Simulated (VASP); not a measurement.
# In2Au (Fm-3m) in VASP: notebook, part 2 of 2

VASP 6.6.1. The steps go on from the part before.

### Step 3. Single point, r2SCAN (24.34 Å³/atom)

This run uses another cell than the first one, of 24.34 Å³/atom.

File POSCAR:

```
In2Au
1.0
    0.0000000000      3.3172846643      3.3172846643
    3.3172846643      0.0000000000      3.3172846643
    3.3172846643      3.3172846643      0.0000000000
In Au
2 1
Direct
    0.2500000000      0.2500000000      0.2500000000
    0.7500000000      0.7500000000      0.7500000000
    0.0000000000      0.0000000000      0.0000000000
```

File INCAR.step1:

```
SYSTEM = In2Au
PREC     = Accurate       ! precision mode
ENCUT    = 520            ! plane-wave cutoff, eV
ISMEAR   = 0              ! smearing method
SIGMA    = 0.1            ! smearing width, eV
LREAL    = .FALSE.        ! projectors in reciprocal space
LASPH    = .TRUE.         ! aspherical terms in the spheres
NELM     = 60             ! most SCF steps
NBANDS   = 26             ! bands
GGA      = PE             ! functional
ALGO     = Normal         ! electronic algorithm
EDIFF    = 1E-4           ! SCF threshold, eV
LWAVE    = .TRUE.         ! write WAVECAR
LCHARG   = .FALSE.        ! write CHGCAR
```

File INCAR.step2:

```
SYSTEM = In2Au
PREC     = Accurate       ! precision mode
ENCUT    = 520            ! plane-wave cutoff, eV
EDIFF    = 1E-6           ! SCF threshold, eV
ISMEAR   = 0              ! smearing method
SIGMA    = 0.1            ! smearing width, eV
LREAL    = .FALSE.        ! projectors in reciprocal space
LASPH    = .TRUE.         ! aspherical terms in the spheres
NELM     = 60             ! most SCF steps
ALGO     = Normal         ! electronic algorithm
ISIF     = 2              ! what is computed and relaxed
LWAVE    = .FALSE.        ! write WAVECAR
LCHARG   = .FALSE.        ! write CHGCAR
METAGGA  = R2SCAN         ! meta-GGA
LMIXTAU  = .TRUE.       
NBANDS   = 26             ! bands
ISTART   = 1
```

File KPOINTS:

```
regular mesh
0
G
  12 12 12
  0 0 0
```

Potentials or basis: VASP PAW PBE potentials, release 64 (In_d, Au).

On the command line:

```console
$ cat potpaw_PBE.64/In_d/POTCAR potpaw_PBE.64/Au/POTCAR > POTCAR
$ cp INCAR.step1 INCAR
$ mpirun -np 1 vasp_std > vasp.out
$ cp INCAR.step2 INCAR
$ mpirun -np 1 vasp_std > vasp.out
```

OUTCAR:

```text
SYSTEM = In2Au
   PREC = Accurate
   ENCUT = 520
   EDIFF = 1E-6
   ISMEAR = 0
   LREAL = .FALSE.
   LASPH = .TRUE.
   NELM = 60
   ISIF = 2
   METAGGA = R2SCAN
   ISTART = 1

 ion  position               nearest neighbor table
   1  0.250  0.250  0.250-   3 2.87   3 2.87   3 2.87   3 2.87   2 3.32   2 3.32   2 3.32   2 3.32
                             2 3.32   2 3.32
   2  0.750  0.750  0.750-   3 2.87   3 2.87   3 2.87   3 2.87   1 3.32   1 3.32   1 3.32   1 3.32
                             1 3.32   1 3.32
   3  0.000  0.000  0.000-   2 2.87   2 2.87   2 2.87   1 2.87   1 2.87   1 2.87   2 2.87   1 2.87

  LATTYP: Found a face centered cubic cell.
 ALAT       =     6.6345693286

  Lattice vectors:

 A1 = (   0.0000000000,   3.3172846643,   3.3172846643)
 A2 = (   3.3172846643,   0.0000000000,   3.3172846643)
 A3 = (   3.3172846643,   3.3172846643,   0.0000000000)

Analysis of symmetry for initial positions (statically):
=====================================================================
 Subroutine PRICEL returns:
 Original cell was already a primitive cell.

 Routine SETGRP: Setting up the symmetry group for a
 face centered cubic supercell.

[... 162 lines left out ...]
  ext. energy  EPLUGINS =         0.00000000
  ---------------------------------------------------
  free energy    TOTEN  =       -96.66664096 eV

  energy without entropy =      -96.66032242  energy(sigma->0) =      -96.66348169

 E-fermi :   7.3655     XC(G=0): -11.2684

 val. band max:        7.3512130946   @ k =  -0.3333   0.2500   0.0000
 cond. band min:       7.3660281345   @ k =   0.5000   0.4167   0.0000
 fundamental gap:      0.0148150399
 Fermi energy:         7.3654533253

 k-point     1 :       0.0000    0.0000    0.0000
  band No.  band energies     occupation
      1      -8.0810      2.00000
      2      -8.0810      2.00000
      3      -7.9438      2.00000
      4      -7.9438      2.00000
      5      -7.9438      2.00000
      6      -7.6982      2.00000
[... 685 lines left out ...]
     25      15.7203      0.00000
     26      15.9916      0.00000

 [... further k-points ...]
[... 5 lines left out ...]
  --------------------------------------------------------------------------------------
  -------------------------------------------------------------------------------------
  Total       -0.7619601     -0.7619601     -0.7619601      0.0000000     -0.0000000      0.0000000
  in kB      -16.7210900    -16.7210900    -16.7210900      0.0000000     -0.0000000      0.0000000
  external PRESSURE =     -16.7210900 kB  Pullay stress =       0.0000000 kB

 VOLUME and BASIS-vectors are now :
 -----------------------------------------------------------------------------
  energy-cutoff  :      520.00
  volume of cell :       73.01
      direct lattice vectors                 reciprocal lattice vectors
     0.000000000  3.317284664  3.317284664    -0.150725684  0.150725684  0.150725684
     3.317284664  0.000000000  3.317284664     0.150725684 -0.150725684  0.150725684
     3.317284664  3.317284664  0.000000000     0.150725684  0.150725684 -0.150725684

 POSITION                                       TOTAL-FORCE (eV/Angst)
 -----------------------------------------------------------------------------------
      1.65864      1.65864      1.65864        -0.000000     -0.000000     -0.000000
      4.97593      4.97593      4.97593         0.000000      0.000000      0.000000
      0.00000      0.00000      0.00000         0.000000     -0.000000      0.000000
 -----------------------------------------------------------------------------------
    total drift:                                0.000000      0.000000      0.000000

  FREE ENERGIE OF THE ION-ELECTRON SYSTEM (eV)
  ---------------------------------------------------
  free  energy   TOTEN  =       -96.6666409558 eV

  energy  without entropy=      -96.6603224155  energy(sigma->0) =      -96.66348169
```

OUTCAR.step1:

```text
SYSTEM = In2Au
   PREC = Accurate
   ENCUT = 520
   ISMEAR = 0
   LREAL = .FALSE.
   LASPH = .TRUE.
[... 922 lines left out ...]
      1.65864      1.65864      1.65864         0.000000      0.000000      0.000000
      4.97593      4.97593      4.97593        -0.000000     -0.000000     -0.000000
      0.00000      0.00000      0.00000        -0.000000      0.000000     -0.000000
 -----------------------------------------------------------------------------------
    total drift:                                0.000000      0.000000      0.000000

  FREE ENERGIE OF THE ION-ELECTRON SYSTEM (eV)
  ---------------------------------------------------
  free  energy   TOTEN  =        -9.0610613222 eV

  energy  without entropy=       -9.0551216569  energy(sigma->0) =       -9.05809149
```

OSZICAR.step1:

```text
N       E                     dE             d eps       ncg     rms          rms(c)
DAV:   1     0.338634152029E+03    0.33863E+03   -0.17668E+04  3754   0.183E+03
DAV:   2     0.207334638539E+02   -0.31790E+03   -0.30534E+03  3784   0.432E+02
DAV:   3    -0.870293323013E+01   -0.29436E+02   -0.28912E+02  4368   0.145E+02
DAV:   4    -0.960428940316E+01   -0.90136E+00   -0.89912E+00  4492   0.256E+01
DAV:   5    -0.964722696629E+01   -0.42938E-01   -0.42933E-01  5548   0.512E+00    0.729E+00
DAV:   6    -0.911191175489E+01    0.53532E+00   -0.23018E+00  3968   0.113E+01    0.427E+00
DAV:   7    -0.907295111727E+01    0.38961E-01   -0.12095E-01  4984   0.391E+00    0.245E+00
DAV:   8    -0.906158690539E+01    0.11364E-01   -0.34718E-02  4890   0.206E+00    0.246E-01
DAV:   9    -0.906084826183E+01    0.73864E-03   -0.49789E-03  5072   0.955E-01    0.204E-01
DAV:  10    -0.906102355041E+01   -0.17529E-03   -0.63076E-04  3918   0.242E-01    0.394E-02
DAV:  11    -0.906106132216E+01   -0.37772E-04   -0.34418E-05  2872   0.413E-02
   1 F= -.90610613E+01 E0= -.90580915E+01  d E =-.593967E-02
```

Run time: 4 min. Hardware: 1 thread of Intel Xeon 6975P-C (Granite Rapids), shared host; peak memory 0.3 GiB.

Results:

| Property | Result |
| --- | --- |
| Free energy | -96.6666 eV |
| Pressure | -1.7 GPa |
| Band gap on the k mesh | zero (an odd number of electrons rules out a gap without spin polarisation) |

Levels at points of the mesh, in eV from the Fermi level:
```tsv
k point	band 17	band 18	band 19	band 20	band 21	band 22
(0.00, 0.00, 0.00)	0.25	3.04	3.04	3.04	3.68	3.68
(0.50, 0.00, 0.00)	-4.80	0.83	0.83	1.59	2.94	3.63
(0.50, 0.50, 0.00)	-4.41	-1.86	-1.86	-0.43	2.48	9.06
```

Caveat: the PAW data sets were made with another functional, which shifts forces and pressure a little; spin-orbit coupling is left out, which moves the levels of the heavy elements.

### Step 4. Single point, r2SCAN (25.05 Å³/atom)

This run uses another cell than the first one, of 25.05 Å³/atom.

File POSCAR:

```
In2Au
1.0
    0.0000000000      3.3491835891      3.3491835891
    3.3491835891      0.0000000000      3.3491835891
    3.3491835891      3.3491835891      0.0000000000
In Au
2 1
Direct
    0.2500000000      0.2500000000      0.2500000000
    0.7500000000      0.7500000000      0.7500000000
    0.0000000000      0.0000000000      0.0000000000
```

File INCAR.step1:

```
SYSTEM = In2Au
PREC = Accurate ; ENCUT = 520
ISMEAR = 0 ; SIGMA = 0.1
LREAL = .FALSE. ; LASPH = .TRUE.
NELM = 100 ; NBANDS = 26
GGA = PE ; ALGO = Normal
EDIFF = 1E-4 ; LWAVE = .TRUE.
LCHARG = .FALSE.
```

File INCAR.step2:

```
SYSTEM = In2Au
PREC = Accurate ; ENCUT = 520
EDIFF = 1E-6 ; ISMEAR = 0
SIGMA = 0.1 ; LREAL = .FALSE.
LASPH = .TRUE. ; NELM = 100
ALGO = Normal ; ISIF = 2
LWAVE = .FALSE. ; LCHARG = .TRUE.
METAGGA = R2SCAN ; LMIXTAU = .TRUE.
LELF = .TRUE. ; LVHAR = .TRUE.
NBANDS = 26 ; ISTART = 1
```

File KPOINTS:

```
Automatic mesh
0
G
  12 12 12
  0 0 0
```

Potentials or basis: VASP PAW PBE potentials, release 64 (In_d, Au).

On the command line:

```console
$ cat potpaw_PBE.64/In_d/POTCAR potpaw_PBE.64/Au/POTCAR > POTCAR
$ cp INCAR.step1 INCAR
$ mpirun -np 1 vasp_std > vasp.out
$ cp INCAR.step2 INCAR
$ mpirun -np 1 vasp_std > vasp.out
```

OUTCAR:

```text
SYSTEM = In2Au
   PREC = Accurate
   ENCUT = 520
   EDIFF = 1E-6
   ISMEAR = 0
   LREAL = .FALSE.
   LASPH = .TRUE.
   NELM = 100
   ISIF = 2
   METAGGA = R2SCAN
   ISTART = 1

 ion  position               nearest neighbor table
   1  0.250  0.250  0.250-   3 2.90   3 2.90   3 2.90   3 2.90   2 3.35   2 3.35   2 3.35   2 3.35
                             2 3.35   2 3.35
   2  0.750  0.750  0.750-   3 2.90   3 2.90   3 2.90   3 2.90   1 3.35   1 3.35   1 3.35   1 3.35
                             1 3.35   1 3.35
   3  0.000  0.000  0.000-   2 2.90   2 2.90   2 2.90   1 2.90   2 2.90   1 2.90   1 2.90   1 2.90

  LATTYP: Found a face centered cubic cell.
 ALAT       =     6.6983671782

  Lattice vectors:

 A1 = (   0.0000000000,   3.3491835891,   3.3491835891)
 A2 = (   3.3491835891,   0.0000000000,   3.3491835891)
 A3 = (   3.3491835891,   3.3491835891,   0.0000000000)

Analysis of symmetry for initial positions (statically):
=====================================================================
 Subroutine PRICEL returns:
 Original cell was already a primitive cell.

 Routine SETGRP: Setting up the symmetry group for a
 face centered cubic supercell.

 Subroutine GETGRP returns: Found 48 space group operations
 (whereof 48 operations were pure point group operations)
 out of a pool of 48 trial point group operations.

The static configuration has the point symmetry O_h .

Analysis of symmetry for dynamics (positions and initial velocities):
=====================================================================
 Subroutine PRICEL returns:
 Original cell was already a primitive cell.

 Routine SETGRP: Setting up the symmetry group for a
 face centered cubic supercell.

 Subroutine GETGRP returns: Found 48 space group operations
 (whereof 48 operations were pure point group operations)
 out of a pool of 48 trial point group operations.

The dynamic configuration has the point symmetry O_h .

 Subroutine INISYM returns: Found 48 space group operations
 (whereof 48 operations are pure point group operations),
 and found     1 'primitive' translations

----------------------------------------------------------------------------------------

                                     Primitive cell

  volume of cell :      75.1358

  direct lattice vectors                    reciprocal lattice vectors
     0.000000000  3.349183589  3.349183589    -0.149290114  0.149290114  0.149290114
     3.349183589  0.000000000  3.349183589     0.149290114 -0.149290114  0.149290114
     3.349183589  3.349183589  0.000000000     0.149290114  0.149290114 -0.149290114

  length of vectors
     4.736460855  4.736460855  4.736460855     0.258578063  0.258578063  0.258578063

  position of ions in fractional coordinates (direct lattice)
     0.250000000  0.250000000  0.250000000
     0.750000000  0.750000000  0.750000000
     0.000000000  0.000000000  0.000000000

  ion indices of the primitive-cell ions
   primitive index   ion index
                 1           1
                 2           2
                 3           3

----------------------------------------------------------------------------------------

 KPOINTS: Automatic mesh

Automatic generation of k-mesh.
 Grid dimensions read from file:
 generate k-points for:   12   12   12

 Generating k-lattice:

  Cartesian coordinates                     Fractional coordinates (reciprocal lattice)
    -0.012440843  0.012440843  0.012440843     0.083333333  0.000000000  0.000000000
     0.012440843 -0.012440843  0.012440843     0.000000000  0.083333333  0.000000000
     0.012440843  0.012440843 -0.012440843     0.000000000  0.000000000  0.083333333

  Length of vectors
     0.021548172  0.021548172  0.021548172

  Shift w.r.t. Gamma in fractional coordinates (k-lattice)
     0.000000000  0.000000000  0.000000000

 Subroutine IBZKPT returns following result:
 ===========================================

 Found     72 irreducible k-points:

 Following reciprocal coordinates:
            Coordinates               Weight
  0.000000  0.000000  0.000000      1.000000
  0.083333  0.000000  0.000000      8.000000
  0.166667  0.000000  0.000000      8.000000
  0.250000  0.000000  0.000000      8.000000
  0.333333  0.000000  0.000000      8.000000
  0.416667  0.000000  0.000000      8.000000
[... 16 lines left out ...]
  0.500000  0.166667  0.000000     24.000000
 -0.416667  0.166667  0.000000     24.000000
 [... further k-points ...]
   k-points           NKPTS =     72   k-points in BZ     NKDIM =     72   number of bands    NBANDS=     26
   number of dos      NEDOS =    301   number of ions     NIONS =      3
   total plane-waves  NPLWV =  46656
   dimension x,y,z NGX =    36 NGY =   36 NGZ =   36
   dimension x,y,z NGXF=    72 NGYF=   72 NGZF=   72
   ions per type =               2   1
   NGX,Y,Z   is equivalent  to a cutoff of  12.64, 12.64, 12.64 a.u.
   NGXF,Y,Z  is equivalent  to a cutoff of  25.27, 25.27, 25.27 a.u.
 SYSTEM =  In2Au
   PREC   = accura    normal or accurate (medium, high low for compatibility)
   ISTART =      1    job   : 0-new  1-cont  2-samecut
   ICHARG =      0    charge: 1-file 2-atom 10-const
   ISPIN  =      1    spin polarized calculation?
   LNONCOLLINEAR =      F non collinear calculations
   LSORBIT =      F    spin-orbit coupling
   LASPH  =      T    aspherical Exc in radial PAW
   ENCUT  =  520.0 eV  38.22 Ry    6.18 a.u.   8.81  8.81  8.81*2*pi/ulx,y,z
   NELM   =    100;   NELMIN=  2; NELMDL=  0     # of ELM steps
   EDIFF  = 0.1E-05   stopping-criterion for ELM
   LREAL  =      F    real-space projection
   EDIFFG = 0.1E-04   stopping-criterion for IOM
   NSW    =      0    number of steps for IOM
   IBRION =     -1    ionic relax: 0-MD 1-quasi-New 2-CG
   NFREE  =      0    steps in history (QN), initial steepest desc. (CG)
   ISIF   =      2    stress and relaxation
   ISYM   =      2    0-nonsym 1-usesym 2-fastsym
   POTIM  = 0.5000    time-step for ionic-motion
   TEBEG  =    0.0;   TEEND  =   0.0 temperature during run
   PSTRESS=    0.0 pullay stress
   NELECT =      37.0000    total number of electrons
   NUPDOWN=      -1.0000    fix difference up-down
   EMIN   =  10.00;   EMAX   =-10.00  energy-range for DOS
   EFERMI =   0.00;   METHOD = LEGACY
   ISMEAR =     0;   SIGMA  =   0.10  broadening in eV -4-tet -1-fermi 0-gaus
   EFERMI_NEDOS =   21; number of points for ismear=-14 and -15
   IALGO  =     38    algorithm
   IMIX   =      4    mixing-type and parameters
     AMIX     =   0.40;   BMIX     =  1.00
     AMIX_MAG =   1.60;   BMIX_MAG =  1.00
  volume/ion in A,a.u.               =      25.05       169.01
  Fermi-wavevector in a.u.,A,eV,Ry     =   1.292785  2.443010 22.739338  1.671294
  Thomas-Fermi vector in A             =   2.424472
   LORBIT       =      0    0 simple, 1 ext, 2 COOP (PROOUT), +10 PAW based schemes
   METAGGA = R2SCAN    functional components
   LHFCALC =     F    Hartree Fock is set to
   AEXX    =    0.0000 exact exchange contribution
   IVDW    =     0    specifies the selected vdW correction
   LEPSILON=     F    determine dielectric tensor
   LRPA    =     F    only Hartree local field effects (RPA)
 non-spin polarized calculation
 Gauss-broadening in eV      SIGMA  =   0.10
  energy-cutoff  :      520.00
  volume of cell :       75.14
 maximum number of plane-waves:      2085
   NGX = 17   NGY = 17   NGZ = 17

 number of electron      37.0000009 magnetization

 Free energy of the ion-electron system (eV)
  ---------------------------------------------------
  ext. energy  EPLUGINS =         0.00000000
  ---------------------------------------------------
  free energy    TOTEN  =       -96.63576353 eV

  energy without entropy =      -96.62972626  energy(sigma->0) =      -96.63274490

 E-fermi :   7.0112     XC(G=0): -11.1043

 val. band max:        6.9990698718   @ k =   0.0833   0.0833   0.0000
 cond. band min:       7.0377451407   @ k =   0.3333   0.1667   0.0000
 fundamental gap:      0.0386752689
 Fermi energy:         7.0112047994

 k-point     1 :       0.0000    0.0000    0.0000
  band No.  band energies     occupation
      1      -8.3615      2.00000
      2      -8.3615      2.00000
      3      -8.2348      2.00000
      4      -8.2348      2.00000
      5      -8.2348      2.00000
      6      -8.0086      2.00000
[... 18 lines left out ...]
     25      12.7895      0.00000
     26      12.7895      0.00000
[... 644 lines left out ...]
      4      -8.1491      2.00000
      5      -8.1372      2.00000
      6      -8.0937      2.00000
[... 18 lines left out ...]
     25      15.2497      0.00000
     26      15.5379      0.00000

 [... further k-points ...]
[... 5 lines left out ...]
  --------------------------------------------------------------------------------------
  -------------------------------------------------------------------------------------
  Total       -1.4397758     -1.4397758     -1.4397758      0.0000000     -0.0000000     -0.0000000
  in kB      -30.7014296    -30.7014296    -30.7014296      0.0000000     -0.0000000     -0.0000000
  external PRESSURE =     -30.7014296 kB  Pullay stress =       0.0000000 kB

 VOLUME and BASIS-vectors are now :
 -----------------------------------------------------------------------------
  energy-cutoff  :      520.00
  volume of cell :       75.14
      direct lattice vectors                 reciprocal lattice vectors
     0.000000000  3.349183589  3.349183589    -0.149290114  0.149290114  0.149290114
     3.349183589  0.000000000  3.349183589     0.149290114 -0.149290114  0.149290114
     3.349183589  3.349183589  0.000000000     0.149290114  0.149290114 -0.149290114

 POSITION                                       TOTAL-FORCE (eV/Angst)
 -----------------------------------------------------------------------------------
      1.67459      1.67459      1.67459        -0.000000     -0.000000     -0.000000
      5.02378      5.02378      5.02378         0.000000      0.000000      0.000000
      0.00000      0.00000      0.00000        -0.000000     -0.000000     -0.000000
 -----------------------------------------------------------------------------------
    total drift:                                0.000000      0.000000      0.000000

  FREE ENERGIE OF THE ION-ELECTRON SYSTEM (eV)
  ---------------------------------------------------
  free  energy   TOTEN  =       -96.6357635332 eV

  energy  without entropy=      -96.6297262625  energy(sigma->0) =      -96.63274490
```

It took 5 min on 1 thread of Intel Xeon 6975P-C (Granite Rapids), shared host; peak memory 0.31 GiB.

What came out:

- Free energy: -96.6358 eV
- Pressure: -3.1 GPa
- Band gap on the k mesh: zero (an odd number of electrons rules out a gap without spin polarisation)

Caveat: the cell stands under tension; the PAW data sets were made with another functional, which shifts forces and pressure a little; spin-orbit coupling is left out, which moves the levels of the heavy elements.

### Step 5. The runs side by side

```csv
cell,gap on the mesh (eV),pressure (GPa)
"a = 4.645 Å, angles 60.0°, 3 atoms",none,0.1
"a = 4.691 Å, angles 60.0°, 3 atoms",none,-1.7
"a = 4.736 Å, angles 60.0°, 3 atoms",none,-3.1
```

Alike in all rows: task single point; level r2SCAN; potentials or basis VASP PAW PBE potentials, release 64 (In_d, Au); no spin polarisation; k mesh 12 × 12 × 12; cutoff (eV) 520; smearing gaussian 0.1 eV.

Caveats: the PAW data sets were made with another functional, which shifts forces and pressure a little; spin-orbit coupling is left out, which moves the levels of the heavy elements; the cell stands under tension (at least some runs).

Total energies depend on the potentials used, so only differences within one code and one set of settings carry meaning.
